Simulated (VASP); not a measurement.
# PIr2 (Fm-3m) in VASP: a series of runs

One crystal, PIr2, is run at these levels: PBEsol; tasks: single point.

Program: VASP 6.6.1. These are calculated values, not measurements. Logs are shortened: lines on timing, memory, paths and dates and some standing lists are left out, and cuts for length are marked.

**1. Starting point**

Symmetry: Fm-3m, No. 225, cubic system. Conventional cell: a = 5.422 Å, b = 5.422 Å, c = 5.422 Å, α = 90.00°, β = 90.00°, γ = 90.00°. P (site symmetry m-3m) is surrounded by 8 Ir at 2.35 Å. Ir (site symmetry -43m) is surrounded by 4 P at 2.35 Å.

**2. Single point, PBEsol**

Contents of INCAR:

```
SYSTEM = PIr2
PREC = Accurate
ENCUT = 520
EDIFF = 1E-6
ISMEAR = 0
SIGMA = 0.1
LREAL = .False.
LASPH = .True.
NELM = 60
ALGO = Normal
ISIF = 2
LWAVE = .False.
LCHARG = .False.
GGA = PS
NBANDS = 18
```

Contents of KPOINTS:

```
regular mesh
0
Gamma
  9 9 9
  0 0 0
```

Contents of POSCAR:

```
PIr2
1.0
    0.0000000000      2.7110045559      2.7110045559
    2.7110045559      0.0000000000      2.7110045559
    2.7110045559      2.7110045559      0.0000000000
P Ir
1 2
Direct
    0.0000000000      0.0000000000      0.0000000000
    0.2500000000      0.2500000000      0.2500000000
    0.7500000000      0.7500000000      0.7500000000
```

Potentials or basis: VASP PAW PBE potentials, release 64 (P, Ir).

On the command line:

```console
cat potpaw_PBE.64/P/POTCAR potpaw_PBE.64/Ir/POTCAR > POTCAR
mpirun -np 1 vasp_std > vasp.out
```

OUTCAR:

```text
SYSTEM = PIr2
   PREC = Accurate
   ENCUT = 520
   EDIFF = 1E-6
   ISMEAR = 0
   LREAL = .False.
   LASPH = .True.
   NELM = 60
   ISIF = 2
   GGA = PS

 ion  position               nearest neighbor table
   1  0.000  0.000  0.000-   3 2.35   3 2.35   3 2.35   2 2.35   2 2.35   2 2.35   3 2.35   2 2.35

   2  0.250  0.250  0.250-   1 2.35   1 2.35   1 2.35   1 2.35   3 2.71   3 2.71   3 2.71   3 2.71
                             3 2.71   3 2.71
   3  0.750  0.750  0.750-   1 2.35   1 2.35   1 2.35   1 2.35   2 2.71   2 2.71   2 2.71   2 2.71
                             2 2.71   2 2.71

  LATTYP: Found a face centered cubic cell.
 ALAT       =     5.4220091118

  Lattice vectors:

 A1 = (   0.0000000000,   2.7110045559,   2.7110045559)
 A2 = (   2.7110045559,   0.0000000000,   2.7110045559)
 A3 = (   2.7110045559,   2.7110045559,   0.0000000000)

Analysis of symmetry for initial positions (statically):
=====================================================================
 Subroutine PRICEL returns:
 Original cell was already a primitive cell.

 Routine SETGRP: Setting up the symmetry group for a
 face centered cubic supercell.

 Subroutine GETGRP returns: Found 48 space group operations
 (whereof 48 operations were pure point group operations)
 out of a pool of 48 trial point group operations.

The static configuration has the point symmetry O_h .

Analysis of symmetry for dynamics (positions and initial velocities):
=====================================================================
 Subroutine PRICEL returns:
 Original cell was already a primitive cell.

 Routine SETGRP: Setting up the symmetry group for a
 face centered cubic supercell.

 Subroutine GETGRP returns: Found 48 space group operations
 (whereof 48 operations were pure point group operations)
 out of a pool of 48 trial point group operations.

The dynamic configuration has the point symmetry O_h .

 Subroutine INISYM returns: Found 48 space group operations
 (whereof 48 operations are pure point group operations),
 and found     1 'primitive' translations

----------------------------------------------------------------------------------------

                                     Primitive cell

  volume of cell :      39.8493

  direct lattice vectors                    reciprocal lattice vectors
     0.000000000  2.711004556  2.711004556    -0.184433478  0.184433478  0.184433478
     2.711004556  0.000000000  2.711004556     0.184433478 -0.184433478  0.184433478
     2.711004556  2.711004556  0.000000000     0.184433478  0.184433478 -0.184433478

  length of vectors
[... 88 lines left out ...]
   IBRION =     -1    ionic relax: 0-MD 1-quasi-New 2-CG
   NFREE  =      0    steps in history (QN), initial steepest desc. (CG)
   ISIF   =      2    stress and relaxation
   ISYM   =      2    0-nonsym 1-usesym 2-fastsym
   POTIM  = 0.5000    time-step for ionic-motion
   TEBEG  =    0.0;   TEEND  =   0.0 temperature during run
   PSTRESS=    0.0 pullay stress
   NELECT =      23.0000    total number of electrons
   NUPDOWN=      -1.0000    fix difference up-down
   EMIN   =  10.00;   EMAX   =-10.00  energy-range for DOS
   EFERMI =   0.00;   METHOD = LEGACY
   ISMEAR =     0;   SIGMA  =   0.10  broadening in eV -4-tet -1-fermi 0-gaus
   EFERMI_NEDOS =   21; number of points for ismear=-14 and -15
   IALGO  =     38    algorithm
   IMIX   =      4    mixing-type and parameters
     AMIX     =   0.40;   BMIX     =  1.00
     AMIX_MAG =   1.60;   BMIX_MAG =  1.00
  volume/ion in A,a.u.               =      13.28        89.64
  Fermi-wavevector in a.u.,A,eV,Ry     =   1.363046  2.575784 25.278190  1.857895
  Thomas-Fermi vector in A             =   2.489483
   LORBIT       =      0    0 simple, 1 ext, 2 COOP (PROOUT), +10 PAW based schemes
   GGA     = PS    functional components
   LHFCALC =     F    Hartree Fock is set to
   AEXX    =    0.0000 exact exchange contribution
   IVDW    =     0    specifies the selected vdW correction
   LEPSILON=     F    determine dielectric tensor
   LRPA    =     F    only Hartree local field effects (RPA)
 non-spin polarized calculation
 Gauss-broadening in eV      SIGMA  =   0.10
  energy-cutoff  :      520.00
  volume of cell :       39.85
 maximum number of plane-waves:      1083
 NGX is ok and might be reduce to    30
   NGX = 15   NGY = 15   NGZ = 15

 number of electron      22.9999999 magnetization

 Free energy of the ion-electron system (eV)
  ---------------------------------------------------
  ext. energy  EPLUGINS =         0.00000000
  ---------------------------------------------------
  free energy    TOTEN  =       -26.54055586 eV

  energy without entropy =      -26.53640721  energy(sigma->0) =      -26.53848154

 E-fermi :  10.7901     XC(G=0): -13.4248

 val. band max:       10.7893987848   @ k =  -0.1111   0.1111   0.0000
 cond. band min:      10.8720983435   @ k =   0.3333   0.1111   0.0000
 fundamental gap:      0.0826995587
 Fermi energy:        10.7901058098

 k-point     1 :       0.0000    0.0000    0.0000
  band No.  band energies     occupation
      1      -4.2809      2.00000
      2       2.6090      2.00000
      3       2.6090      2.00000
      4       2.6090      2.00000
      5       4.2914      2.00000
      6       4.2914      2.00000
[... 481 lines left out ...]
      5       5.3061      2.00000
      6       5.3061      2.00000
[... 10 lines left out ...]
     17      19.2940      0.00000
     18      21.1892      0.00000

 [... further k-points ...]

------------------------ aborting loop because EDIFF is reached ----------------------------------------

  FORCE on cell =-STRESS in cart. coord.  units (eV):
  Direction    XX          YY          ZZ          XY          YZ          ZX
  --------------------------------------------------------------------------------------
  -------------------------------------------------------------------------------------
  Total        5.7744834      5.7744834      5.7744834      0.0000000     -0.0000000      0.0000000
  in kB      232.1683319    232.1683319    232.1683319      0.0000000     -0.0000000      0.0000000
  external PRESSURE =     232.1683319 kB  Pullay stress =       0.0000000 kB

 VOLUME and BASIS-vectors are now :
 -----------------------------------------------------------------------------
  energy-cutoff  :      520.00
  volume of cell :       39.85
      direct lattice vectors                 reciprocal lattice vectors
     0.000000000  2.711004556  2.711004556    -0.184433478  0.184433478  0.184433478
     2.711004556  0.000000000  2.711004556     0.184433478 -0.184433478  0.184433478
     2.711004556  2.711004556  0.000000000     0.184433478  0.184433478 -0.184433478

 POSITION                                       TOTAL-FORCE (eV/Angst)
 -----------------------------------------------------------------------------------
      0.00000      0.00000      0.00000        -0.000000     -0.000000     -0.000000
      1.35550      1.35550      1.35550         0.000000      0.000000      0.000000
      4.06651      4.06651      4.06651        -0.000000     -0.000000     -0.000000
 -----------------------------------------------------------------------------------
    total drift:                               -0.000000      0.000000      0.000000

  FREE ENERGIE OF THE ION-ELECTRON SYSTEM (eV)
  ---------------------------------------------------
  free  energy   TOTEN  =       -26.5405558590 eV

  energy  without entropy=      -26.5364072131  energy(sigma->0) =      -26.53848154
```

OSZICAR:

```text
N       E                     dE             d eps       ncg     rms          rms(c)
DAV:   1     0.192209891876E+03    0.19221E+03   -0.10389E+04  1260   0.121E+03
DAV:   2    -0.182868505626E+02   -0.21050E+03   -0.19899E+03  1260   0.345E+02
DAV:   3    -0.275432712381E+02   -0.92564E+01   -0.90750E+01  1646   0.778E+01
DAV:   4    -0.277238619131E+02   -0.18059E+00   -0.18008E+00  1516   0.105E+01
DAV:   5    -0.277274929052E+02   -0.36310E-02   -0.36303E-02  1600   0.146E+00    0.296E+01
DAV:   6    -0.266754798030E+02    0.10520E+01   -0.24234E+00  1682   0.179E+01    0.116E+01
DAV:   7    -0.265702177079E+02    0.10526E+00   -0.11569E-01  1370   0.250E+00    0.528E+00
DAV:   8    -0.265411385191E+02    0.29079E-01   -0.28984E-02  1498   0.912E-01    0.740E-01
DAV:   9    -0.265406336655E+02    0.50485E-03   -0.23687E-03  1516   0.415E-01    0.376E-01
DAV:  10    -0.265405787847E+02    0.54881E-04   -0.39568E-04  1564   0.200E-01    0.125E-01
DAV:  11    -0.265405567107E+02    0.22074E-04   -0.42111E-05  1458   0.545E-02    0.279E-02
DAV:  12    -0.265405558590E+02    0.85173E-06   -0.37028E-06  1530   0.113E-02
   1 F= -.26540556E+02 E0= -.26538482E+02  d E =-.414865E-02
```

Run time: 44 s. Hardware: 1 thread of AMD EPYC 7R13, shared host; peak memory 0.15 GiB.

Results:

| Item | Value |
| --- | --- |
| Free energy | -26.5406 eV |
| Pressure | 23.2 GPa |
| Band gap on the k mesh | none (metal or under the smearing width) |

Caveat: so large a pressure means that the cell lies far from this level's equilibrium, or that cutoff or potentials fall short; the potentials were made for another functional, which shifts forces and pressure. Spin-orbit coupling is left out, which matters for the levels of Ir.

**3. Single point, PBEsol**

This run uses another cell than the first one, of 13.71 Å³/atom, 1.032 times its volume.

Contents of INCAR:

```
SYSTEM = PIr2
ALGO = Normal
EDIFF = 1E-7
ENCUT = 520
GGA = PS
ISIF = 2
ISMEAR = 0
LASPH = .TRUE.
LCHARG = .FALSE.
LREAL = .FALSE.
LWAVE = .FALSE.
NBANDS = 18
NELM = 80
PREC = Accurate
SIGMA = 0.1
```

Contents of KPOINTS:

```
k-points
0
G
  9 9 9
  0 0 0
```

Contents of POSCAR:

```
PIr2
1.0
    0.0000000000      2.7395435432      2.7395435432
    2.7395435432      0.0000000000      2.7395435432
    2.7395435432      2.7395435432      0.0000000000
P Ir
1 2
Direct
    0.0000000000      0.0000000000      0.0000000000
    0.2500000000      0.2500000000      0.2500000000
    0.7500000000      0.7500000000      0.7500000000
```

Potentials or basis: VASP PAW PBE potentials, release 64 (P, Ir).

On the command line:

```console
cat potpaw_PBE.64/P/POTCAR potpaw_PBE.64/Ir/POTCAR > POTCAR
mpirun -np 1 vasp_std > vasp.out
```

Run time: 50 s. Hardware: 1 thread of AMD EPYC 7R13, shared host; peak memory 0.15 GiB.

It converged, with:

- Free energy: -26.6755 eV
- Pressure: 11.0 GPa
- Band gap on the k mesh: none (metal or under the smearing width)

Levels at points of the mesh, in eV from the Fermi level:
```csv
k point,band 9,band 10,band 11,band 12,band 13,band 14,band 15,band 16
"(0.00, 0.00, 0.00)",-0.52,0.54,1.77,1.77,4.64,4.64,4.64,5.09
```

Caveat: the PAW data sets were made with another functional, which shifts forces and pressure a little.

(Continued in part 2 of 2.)
